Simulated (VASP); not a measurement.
**CuCl in VASP 6.6.1, single-point calculation**

INCAR

```
ENCUT = 500
IBRION = -1
NBANDS = 16
LASPH = .TRUE.
LCHARG = .FALSE.
EDIFF = 1E-7
GGA = PE
PREC = Accurate
ISMEAR = 0
LREAL = .FALSE.
SIGMA = 0.01
LWAVE = .FALSE.
NELM = 77
ISIF = 2
NSW = 0
```

KPOINTS

```
KPOINTS created by Atomic Simulation Environment
0
Gamma
8 8 8
0 0 0
```

POSCAR

```
Cu Cl
 1.0000000000000000
     1.8533061339017758    1.0700067952989749    3.1817067249000002
    -1.8533061339017758    1.0700067952989749    3.1817067249000002
     0.0000000000000000   -2.1400135905979498    3.1817067249000002
 Cu  Cl
   1   1
Cartesian
  0.0000000000000000 -0.0000000000000001  9.5178500815393825
 -0.0000000000000000 -0.0000000000000000  2.2512830938657213
```

The recommended PBE PAW datasets give the neutral cell 18 valence electrons.

Command

```
mpirun -np 1 vasp_std
```

OSZICAR

```
N       E                     dE             d eps       ncg     rms          rms(c)
DAV:   1     0.111483984049E+03    0.11148E+03   -0.83165E+03  2152   0.136E+03
DAV:   2     0.197897822647E+01   -0.10951E+03   -0.99556E+02  2296   0.262E+02
DAV:   3    -0.634828893730E+01   -0.83273E+01   -0.82243E+01  2696   0.753E+01
DAV:   4    -0.654103765248E+01   -0.19275E+00   -0.19259E+00  2576   0.111E+01
DAV:   5    -0.654825178533E+01   -0.72141E-02   -0.72138E-02  2944   0.233E+00    0.567E+00
DAV:   6    -0.641067051521E+01    0.13758E+00   -0.15783E+00  2440   0.344E+01    0.335E+00
DAV:   7    -0.632036849940E+01    0.90302E-01   -0.49928E-01  2160   0.191E+01    0.199E+00
DAV:   8    -0.631833229940E+01    0.20362E-02   -0.15261E-02  3336   0.122E+00    0.708E-01
DAV:   9    -0.631803093004E+01    0.30137E-03   -0.33587E-03  2632   0.158E+00    0.664E-02
DAV:  10    -0.631806629659E+01   -0.35367E-04   -0.47260E-04  3360   0.404E-01    0.363E-02
DAV:  11    -0.631811612895E+01   -0.49832E-04   -0.96515E-05  2920   0.138E-01    0.186E-02
DAV:  12    -0.631811362554E+01    0.25034E-05   -0.66595E-06  3184   0.347E-02    0.106E-02
DAV:  13    -0.631811362188E+01    0.36603E-08   -0.23549E-06  3208   0.272E-02    0.295E-03
DAV:  14    -0.631811370617E+01   -0.84290E-07   -0.15785E-07  2224   0.636E-03
   1 F= -.63181137E+01 E0= -.63181137E+01  d E =-.754256E-38
```

From OUTCAR

```
k-points           NKPTS =     65   k-points in BZ     NKDIM =     65   number of bands    NBANDS=     16

   NELECT =      18.0000    total number of electrons

   dimension x,y,z NGX =    28 NGY =   28 NGZ =   28
   dimension x,y,z NGXF=    56 NGYF=   56 NGZF=   56

  energy-cutoff  :      500.00
  volume of cell :       37.86
      direct lattice vectors                 reciprocal lattice vectors
     1.853306134  1.070006795  3.181706725     0.269788132  0.155762251  0.104765575
    -1.853306134  1.070006795  3.181706725    -0.269788132  0.155762251  0.104765575
     0.000000000 -2.140013591  3.181706725     0.000000000 -0.311524501  0.104765575

 k-points in reciprocal lattice and weights: KPOINTS created by Atomic Simulation Env
   0.00000000  0.00000000  0.00000000       0.002
   0.12500000 -0.00000000  0.00000000       0.012
   0.25000000 -0.00000000  0.00000000       0.012
   0.37500000 -0.00000000  0.00000000       0.012
   0.50000000 -0.00000000  0.00000000       0.006
   0.12500000  0.12500000  0.00000000       0.012
   0.25000000  0.12500000  0.00000000       0.023
   0.37500000  0.12500000  0.00000000       0.023
   ...

 E-fermi :   4.4241

 k-point     1 :       0.0000    0.0000    0.0000
  band No.  band energies     occupation
      1     -12.9227      2.00000
      2      -1.0019      2.00000
      3      -0.6525      2.00000
      4      -0.6525      2.00000
      5       2.7098      2.00000
      6       2.7098      2.00000
      7       4.2898      2.00000
      8       4.2898      2.00000
      9       4.3367      2.00000
     10       4.9710      0.00000
     11      10.6866      0.00000
     12      11.3691      0.00000
     13      11.3691      0.00000
     14      16.1488      0.00000
     15      16.1488      0.00000
     16      17.3135      0.00000

 k-point     2 :       0.1250   -0.0000    0.0000
  band No.  band energies     occupation
      1     -12.8517      2.00000
      2      -1.0839      2.00000
      3      -0.8807      2.00000
      4      -0.6622      2.00000
      5       2.6953      2.00000
      6       2.7068      2.00000
      7       3.9248      2.00000
      8       4.2368      2.00000
      9       4.2472      2.00000
     10       5.6306      0.00000
     11      10.8028      0.00000
     12      11.1066      0.00000
     13      11.5314      0.00000
     14      15.4841      0.00000
     15      15.6482      0.00000
     16      17.6620      0.00000

 k-point     3 :       0.2500   -0.0000    0.0000
  band No.  band energies     occupation
      1     -12.6729      2.00000
      2      -1.6953      2.00000
      3      -0.9173      2.00000
      4      -0.6897      2.00000
      5       2.6821      2.00000
      6       2.7271      2.00000
      7       3.4300      2.00000
      8       4.0253      2.00000
      9       4.0961      2.00000
     10       6.6315      0.00000
     11      10.4999      0.00000
     12      11.4863      0.00000
     13      11.6796      0.00000
     14      15.0823      0.00000
     15      15.5868      0.00000
     16      16.7392      0.00000

 ...

  Total        0.7627683      0.7627683      0.5071173      0.0000000      0.0000000      0.0000000
  in kB       32.2818285     32.2818285     21.4621858      0.0000000      0.0000000      0.0000000
  external PRESSURE =      28.6752809 kB  Pullay stress =       0.0000000 kB

 POSITION                                       TOTAL-FORCE (eV/Angst)
 -----------------------------------------------------------------------------------
      0.00000      0.00000      9.51785         0.000000      0.000000      0.000502
      0.00000      0.00000      2.25128         0.000000     -0.000000     -0.000502
 -----------------------------------------------------------------------------------
    total drift:                               -0.000000     -0.000000     -0.000065

  FREE ENERGIE OF THE ION-ELECTRON SYSTEM (eV)
  ---------------------------------------------------
  free  energy   TOTEN  =        -6.3181137062 eV

  energy  without entropy=       -6.3181137062  energy(sigma->0) =       -6.31811371
```

It converged. Results: gap between bands v and c on the k mesh 0.63 eV; least direct gap on the k mesh 0.63 eV; pressure 2.9 GPa. Band v is the last that the valence electrons fill when counted band by band, and c is the next.

On sound settings PBE gives a gap of 0.63 eV on its mesh and a pressure of 2.9 GPa for the intended cell.

The run took about 29 s on one core of a shared host (Intel Xeon Platinum 8488C) and held 0.17 GiB at most.
